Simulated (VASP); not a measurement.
YS, 2 atoms in the cell. It takes space group I4/mmm (No. 139, tetragonal). The conventional cell has a = 3.842 Å, b = 3.842 Å, c = 5.597 Å, α = 90.00°, β = 90.00°, γ = 90.00°. Around Y (site symmetry 4/mmm) lie 6 S at 2.72 to 2.80 Å. S (site symmetry 4/mmm) has 6 Y at 2.72 to 2.80 Å as nearest neighbours.  The cell isn't the ideal one: z stretched by +2 % at fixed volume.

```yaml
Program: VASP 6.6.1
Task: single point
Functional: PBE
Potentials_or_basis: VASP PAW PBE potentials, release 64 (Y_sv, S)
Cutoff: 520 eV
k_mesh: 8 × 8 × 8
Occupations: fermi-dirac, width 0.01 eV
Spin: no spin polarisation
Dipole_correction: no
Further_INCAR_settings: ALGO = Normal; EDIFF = 1e-07; NBANDS = 16
```

Potentials or basis: VASP PAW PBE potentials, release 64 (Y_sv, S).

Run with:

```bash
$ cat potpaw_PBE.64/Y_sv/POTCAR potpaw_PBE.64/S/POTCAR > POTCAR
$ mpirun -np 1 vasp_std > vasp.out
```

Hardware: 1 thread of Intel(R) Xeon(R) 6975P-C (Granite Rapids), with other jobs on the host.

How long does it take, and how much memory?

Run time: 23 s on 1 thread of Intel(R) Xeon(R) 6975P-C (Granite Rapids), on a shared host, peak memory 0.21 GiB. Counts: scf iterations 14, k points 59.
